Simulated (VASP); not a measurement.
# Hf6TiO16 (a cell with a defect) in VASP: notebook

Runs on Hf6TiO16 (a cell with a defect). Level: PBE. Tasks: single point.

Program: VASP 6.6.1. These are calculated values, not measurements. Logs are shortened: lines on timing, memory, paths and dates and some standing lists are left out, and cuts for length are marked.

### 1 The cell of the first run

The cell holds a defect, 23 atoms: a = 7.471 Å, b = 6.784 Å, c = 7.336 Å, α = 63.75°, β = 65.72°, γ = 61.72°.

### 2 Single point, PBE

INCAR

```
PREC     = Accurate       # precision mode
ENCUT    = 520            # plane-wave cutoff, eV
EDIFF    = 1E-6           # SCF threshold, eV
ISMEAR   = -1             # smearing method
SIGMA    = 0.01           # smearing width, eV
LREAL    = False          # projectors in reciprocal space
LASPH    = True           # aspherical terms in the spheres
NELM     = 120            # most SCF steps
ALGO     = Normal         # electronic algorithm
ISIF     = 2              # what is computed and relaxed
LWAVE    = False          # write WAVECAR
LCHARG   = True           # write CHGCAR
GGA      = PE             # functional
LELF     = True           # ELF
LVHAR    = True         
NELECT   = 172.0        
NBANDS   = 101            # bands
GGA_COMPAT= False
```

KPOINTS

```
Automatic mesh
0
Gamma
  1 1 1
```

POSCAR

```
Hf6TiO16
1.0
   -0.8929106200      5.2124939800      5.2775973300
    4.2687115500      0.0000000000      5.2725637200
    5.1616221700      5.2124939800     -0.0050336100
Hf Ti O
6 1 16
Direct
    0.4471548388      0.2597349664      0.0392052433
    0.9330106707      0.7533028632      0.5063903202
    0.0196546952      0.7741090447      0.9352793573
    0.0792417660      0.2191772768      0.4883751965
    0.5531115099      0.7458894050      0.9552276902
    0.9882446101      0.2273774284      0.0494864685
    0.5491427483      0.3569903148      0.4707325782
    0.0884623263      0.8621652053      0.6161619887
    0.6614422311      0.3476001078      0.0680367888
    0.1016984805      0.4168893908      0.1290338723
    0.6254718670      0.9243979173      0.6467678757
    0.3382013088      0.6575290873      0.9367699479
    0.8659012117      0.1740722637      0.3766730770
    0.3870654377      0.0942975837      0.3410155950
    0.8978842901      0.5814570155      0.8669517049
    0.2992034446      0.0159697776      0.0552228640
    0.8177083451      0.4927204122      0.5572835547
    0.0722710604      0.1136018774      0.8001598752
    0.5638621950      0.6220514836      0.2828386390
    0.2083932402      0.4738418208      0.4517237812
    0.7029199725      0.9842000941      0.9476854830
    0.4225869322      0.3787225489      0.7238216820
    0.9392612824      0.8812294809      0.1979546113
```

Potentials or basis: VASP PAW PBE potentials, release 64 (Hf_pv, Ti_sv, O).

Launch:

```sh
$ cat potpaw_PBE.64/Hf_pv/POTCAR potpaw_PBE.64/Ti_sv/POTCAR potpaw_PBE.64/O/POTCAR > POTCAR
$ mpirun -np 1 vasp_gam > vasp.out
```

OUTCAR:

```text
PREC = Accurate
   ENCUT = 520
   EDIFF = 1E-6
   ISMEAR = -1
   LREAL = False
   LASPH = True
   NELM = 120
   ISIF = 2
   GGA = PE
   NELECT = 172.0

 ion  position               nearest neighbor table
   1  0.447  0.260  0.039-  14 1.96   9 2.06  21 2.07  22 2.14  10 2.20  12 2.27  16 2.33   4 3.31
                             5 3.47   3 3.47   5 3.49   6 3.51
   2  0.933  0.753  0.506-  23 2.02  11 2.07  20 2.07  17 2.15   8 2.16  15 2.33  13 2.44   4 3.30
                             5 3.35   6 3.51   3 3.53   4 3.74
   3  0.020  0.774  0.935-   8 2.04  21 2.09  23 2.12  12 2.13  10 2.13  15 2.21  18 2.23   4 3.37
                             6 3.41   1 3.47   5 3.52   6 3.53   2 3.53
   4  0.079  0.219  0.488-  14 2.02  17 2.02  18 2.06   8 2.15  20 2.22  13 2.25  10 2.34   2 3.30
                             1 3.31   3 3.37   6 3.53   2 3.74
   5  0.553  0.746  0.955-  11 2.02  12 2.03  16 2.06  19 2.19  15 2.20   9 2.27  21 2.34   2 3.35
                             1 3.47   1 3.49   6 3.50   3 3.52
   6  0.988  0.227  0.049-  18 2.04  16 2.08  15 2.09  13 2.11   9 2.14  10 2.19  23 2.25   3 3.41
                             5 3.50   1 3.51   2 3.51   3 3.53   4 3.53
   7  0.549  0.357  0.471-  19 1.74  22 1.74  13 2.06  20 2.33
   8  0.088  0.862  0.616-   3 2.04   4 2.15   2 2.16
   9  0.661  0.348  0.068-   1 2.06   6 2.14   5 2.27
  10  0.102  0.417  0.129-   3 2.13   6 2.19   1 2.20   4 2.34
  11  0.625  0.924  0.647-   5 2.02   2 2.07
  12  0.338  0.658  0.937-   5 2.03   3 2.13   1 2.27
  13  0.866  0.174  0.377-   7 2.06   6 2.11   4 2.25   2 2.44
  14  0.387  0.094  0.341-   1 1.96   4 2.02
  15  0.898  0.581  0.867-   6 2.09   5 2.20   3 2.21   2 2.33
  16  0.299  0.016  0.055-   5 2.06   6 2.08   1 2.33
  17  0.818  0.493  0.557-   4 2.02   2 2.15
  18  0.072  0.114  0.800-   6 2.04   4 2.06   3 2.23
  19  0.564  0.622  0.283-   7 1.74   5 2.19
  20  0.208  0.474  0.452-   2 2.07   4 2.22   7 2.33
  21  0.703  0.984  0.948-   1 2.07   3 2.09   5 2.34
  22  0.423  0.379  0.724-   7 1.74   1 2.14
  23  0.939  0.881  0.198-   2 2.02   3 2.12   6 2.25

  LATTYP: Found a base centered monoclinic cell.
 ALAT       =    10.3232492488
 B/A-ratio  =     1.0098552993
 C/A-ratio  =     0.6571515129
 COS(beta)  =    -0.6284796796

  Lattice vectors:

 A1 = (  -5.1616221700,   5.2124939800,   0.0050336100)
 A2 = (  -5.1616221700,  -5.2124939800,   0.0050336100)
 A3 = (   4.2687115500,   0.0000000000,   5.2725637200)

Analysis of symmetry for initial positions (statically):
=====================================================================
 Subroutine PRICEL returns:
 Original cell was already a primitive cell.

 Routine SETGRP: Setting up the symmetry group for a
 base centered monoclinic supercell.

 Subroutine GETGRP returns: Found  1 space group operations
 (whereof  1 operations were pure point group operations)
 out of a pool of  4 trial point group operations.

The static configuration has the point symmetry C_1 .

Analysis of symmetry for dynamics (positions and initial velocities):
=====================================================================
 Subroutine PRICEL returns:
 Original cell was already a primitive cell.

 Routine SETGRP: Setting up the symmetry group for a
 base centered monoclinic supercell.

 Subroutine GETGRP returns: Found  1 space group operations
 (whereof  1 operations were pure point group operations)
 out of a pool of  4 trial point group operations.

The dynamic configuration has the point symmetry C_1 .

 Subroutine INISYM returns: Found  1 space group operations
 (whereof  1 operations are pure point group operations),
 and found     1 'primitive' translations

----------------------------------------------------------------------------------------

                                     Primitive cell

  volume of cell :     283.9399

  direct lattice vectors                    reciprocal lattice vectors
    -0.892910620  5.212493980  5.277597330    -0.096792351  0.095923372  0.078363895
     4.268711550  0.000000000  5.272563720     0.096977163 -0.095923372  0.111147536
     5.161622170  5.212493980 -0.005033610     0.096792351  0.095923372 -0.078363895

  length of vectors
     7.471306207  6.783938862  7.335697803     0.157197177  0.175953511  0.157197177

  position of ions in fractional coordinates (direct lattice)
     0.447154839  0.259734966  0.039205243
     0.933010671  0.753302863  0.506390320
     0.019654695  0.774109045  0.935279357
     0.079241766  0.219177277  0.488375197
     0.553111510  0.745889405  0.955227690
     0.988244610  0.227377428  0.049486468
[... 15 lines left out ...]
     0.422586932  0.378722549  0.723821682
     0.939261282  0.881229481  0.197954611

  ion indices of the primitive-cell ions
   primitive index   ion index
                 1           1
                 2           2
                 3           3
                 4           4
                 5           5
                 6           6
[... 15 lines left out ...]
                22          22
                23          23

----------------------------------------------------------------------------------------

 KPOINTS: Automatic mesh

Automatic generation of k-mesh.
 Grid dimensions read from file:
 generate k-points for:    1    1    1

 Generating k-lattice:

  Cartesian coordinates                     Fractional coordinates (reciprocal lattice)
    -0.096792351  0.095923372  0.078363895     1.000000000  0.000000000  0.000000000
     0.096977163 -0.095923372  0.111147536     0.000000000  1.000000000 -0.000000000
     0.096792351  0.095923372 -0.078363895     0.000000000 -0.000000000  1.000000000

  Length of vectors
     0.157197177  0.175953511  0.157197177

  Shift w.r.t. Gamma in fractional coordinates (k-lattice)
     0.000000000  0.000000000  0.000000000

 Subroutine IBZKPT returns following result:
 ===========================================

 Found      1 irreducible k-points:

 Following reciprocal coordinates:
            Coordinates               Weight
  0.000000  0.000000  0.000000      1.000000
   k-points           NKPTS =      1   k-points in BZ     NKDIM =      1   number of bands    NBANDS=    101
   number of dos      NEDOS =    301   number of ions     NIONS =     23
   total plane-waves  NPLWV = 156800
   dimension x,y,z NGX =    56 NGY =   50 NGZ =   56
   dimension x,y,z NGXF=   112 NGYF=  100 NGZF=  112
   ions per type =               6   1  16
   NGX,Y,Z   is equivalent  to a cutoff of  12.46, 12.25, 12.69 a.u.
   NGXF,Y,Z  is equivalent  to a cutoff of  24.92, 24.51, 25.38 a.u.
 SYSTEM =  unknown system
   PREC   = accura    normal or accurate (medium, high low for compatibility)
   ISTART =      0    job   : 0-new  1-cont  2-samecut
   ICHARG =      2    charge: 1-file 2-atom 10-const
   ISPIN  =      1    spin polarized calculation?
   LNONCOLLINEAR =      F non collinear calculations
   LSORBIT =      F    spin-orbit coupling
   LASPH  =      T    aspherical Exc in radial PAW
   ENCUT  =  520.0 eV  38.22 Ry    6.18 a.u.  13.89 12.61 13.64*2*pi/ulx,y,z
   NELM   =    120;   NELMIN=  2; NELMDL= -5     # of ELM steps
   EDIFF  = 0.1E-05   stopping-criterion for ELM
   LREAL  =      F    real-space projection
   EDIFFG = 0.1E-04   stopping-criterion for IOM
   NSW    =      0    number of steps for IOM
   IBRION =     -1    ionic relax: 0-MD 1-quasi-New 2-CG
   NFREE  =      0    steps in history (QN), initial steepest desc. (CG)
   ISIF   =      2    stress and relaxation
   ISYM   =      2    0-nonsym 1-usesym 2-fastsym
   POTIM  = 0.5000    time-step for ionic-motion
   TEBEG  =    0.0;   TEEND  =   0.0 temperature during run
   PSTRESS=    0.0 pullay stress
   NELECT =     172.0000    total number of electrons
   NUPDOWN=      -1.0000    fix difference up-down
   EMIN   =  10.00;   EMAX   =-10.00  energy-range for DOS
   EFERMI =   0.00;   METHOD = LEGACY
   ISMEAR =    -1;   SIGMA  =   0.01  broadening in eV -4-tet -1-fermi 0-gaus
   EFERMI_NEDOS =   21; number of points for ismear=-14 and -15
   IALGO  =     38    algorithm
   IMIX   =      4    mixing-type and parameters
     AMIX     =   0.40;   BMIX     =  1.00
     AMIX_MAG =   1.60;   BMIX_MAG =  1.00
  volume/ion in A,a.u.               =      12.35        83.31
  Fermi-wavevector in a.u.,A,eV,Ry     =   1.385188  2.617627 26.106138  1.918747
  Thomas-Fermi vector in A             =   2.509622
   LORBIT       =      0    0 simple, 1 ext, 2 COOP (PROOUT), +10 PAW based schemes
   GGA     = PE    functional components
   LHFCALC =     F    Hartree Fock is set to
   AEXX    =    0.0000 exact exchange contribution
   IVDW    =     0    specifies the selected vdW correction
   LEPSILON=     F    determine dielectric tensor
   LRPA    =     F    only Hartree local field effects (RPA)
 non-spin polarized calculation
  energy-cutoff  :      520.00
  volume of cell :      283.94
 maximum number of plane-waves:      3825
 NGX is ok and might be reduce to    54
   NGX = 27   NGY = 25   NGZ = 27

 number of electron     172.0000000 magnetization

 Free energy of the ion-electron system (eV)
  ---------------------------------------------------
  ext. energy  EPLUGINS =         0.00000000
  ---------------------------------------------------
  free energy    TOTEN  =      -203.86529024 eV

  energy without entropy =     -203.86529024  energy(sigma->0) =     -203.86529024

 E-fermi :   2.7846     XC(G=0): -10.9499

 val. band max:        2.4713178080   @ k =   0.0000   0.0000   0.0000
 cond. band min:       5.3055519194   @ k =   0.0000   0.0000   0.0000
 fundamental gap:      2.8342341115
 Fermi energy:         2.7845841325

 k-point     1 :       0.0000    0.0000    0.0000
  band No.  band energies     occupation
      1     -54.2134      2.00000
      2     -30.5994      2.00000
      3     -30.5565      2.00000
      4     -30.4635      2.00000
      5     -27.5975      2.00000
      6     -27.5135      2.00000
[... 90 lines left out ...]
     97       7.8720      0.00000
     98       7.9496      0.00000
 [bands above 98 left out]

------------------------ aborting loop because EDIFF is reached ----------------------------------------

  FORCE on cell =-STRESS in cart. coord.  units (eV):
  Direction    XX          YY          ZZ          XY          YZ          ZX
  --------------------------------------------------------------------------------------
  -------------------------------------------------------------------------------------
  Total       26.3566409     31.7964465     25.4441775      4.5181572     -2.5613845     -0.4797771
  in kB      148.7216787    179.4166762    143.5729540     25.4944446    -14.4530329     -2.7072211
  external PRESSURE =     157.2371029 kB  Pullay stress =       0.0000000 kB

 VOLUME and BASIS-vectors are now :
 -----------------------------------------------------------------------------
  energy-cutoff  :      520.00
  volume of cell :      283.94
      direct lattice vectors                 reciprocal lattice vectors
    -0.892910620  5.212493980  5.277597330    -0.096792351  0.095923372  0.078363895
     4.268711550  0.000000000  5.272563720     0.096977163 -0.095923372  0.111147536
     5.161622170  5.212493980 -0.005033610     0.096792351  0.095923372 -0.078363895

 POSITION                                       TOTAL-FORCE (eV/Angst)
 -----------------------------------------------------------------------------------
      0.91183      2.53515      3.72918         0.005077      0.033675     -0.085005
      4.99633      7.50287      8.89334        -0.213823     -0.089563     -0.355391
      8.11446      4.97759      4.18056        -0.043978     -0.076533      0.051680
      3.38566      2.95870      1.57137         0.227941     -0.139297     -0.075479
      7.62063      7.86221      6.84704         0.026977      0.018098      0.024986
      0.34363      5.40917      6.41417         0.097191      0.067143     -0.124355
[... 15 lines left out ...]
      4.97542      5.97565      4.22344        -0.022003      0.386485      0.235950
      3.94480      5.92773      9.60238        -0.084254      0.121156      0.017917
 -----------------------------------------------------------------------------------
    total drift:                                0.000426      0.000613      0.000514

  FREE ENERGIE OF THE ION-ELECTRON SYSTEM (eV)
  ---------------------------------------------------
  free  energy   TOTEN  =      -203.8652902430 eV

  energy  without entropy=     -203.8652902430  energy(sigma->0) =     -203.86529024
```

Run time: 1.9 min. Hardware: 1 thread of Intel Xeon (Emerald Rapids), shared host; peak memory 0.39 GiB.

Results:

| Property | Result |
| --- | --- |
| Free energy | -203.8653 eV |
| Largest force | 2.117 eV/Å |

Forces in eV/Å, atoms in the order of the input:
```
Hf   0.005  0.034 -0.085
Hf  -0.214 -0.090 -0.355
Hf  -0.044 -0.077  0.052
Hf   0.228 -0.139 -0.075
Hf   0.027  0.018  0.025
Hf   0.097  0.067 -0.124
Ti  -0.620 -1.427 -1.436
O    0.128 -0.172 -0.135
O    0.061  0.038 -0.079
O   -0.102  0.047  0.033
O    0.148  0.119  0.105
O    0.022  0.043 -0.015
O    0.030 -0.100  0.014
O    0.261 -0.075  0.108
O    0.081  0.055 -0.102
O    0.019 -0.025  0.070
O    0.074  0.448  1.246
O    0.054 -0.006 -0.101
O   -0.072 -0.020  0.276
O   -0.169  0.595  0.451
O    0.092  0.157 -0.127
O   -0.022  0.386  0.236
O   -0.084  0.121  0.018
```

Caveat: the k points lie up to 1.11 Å⁻¹ apart, too coarse for converged energies, forces and pressures; the cell carries a net charge on a neutralising background, which shifts energy and pressure; the cell is charged against a uniform background, so pressure and absolute levels hang on convention; spin-orbit coupling is left out, which moves the levels of the heavy elements.

(Continued in part 2 of 2.)
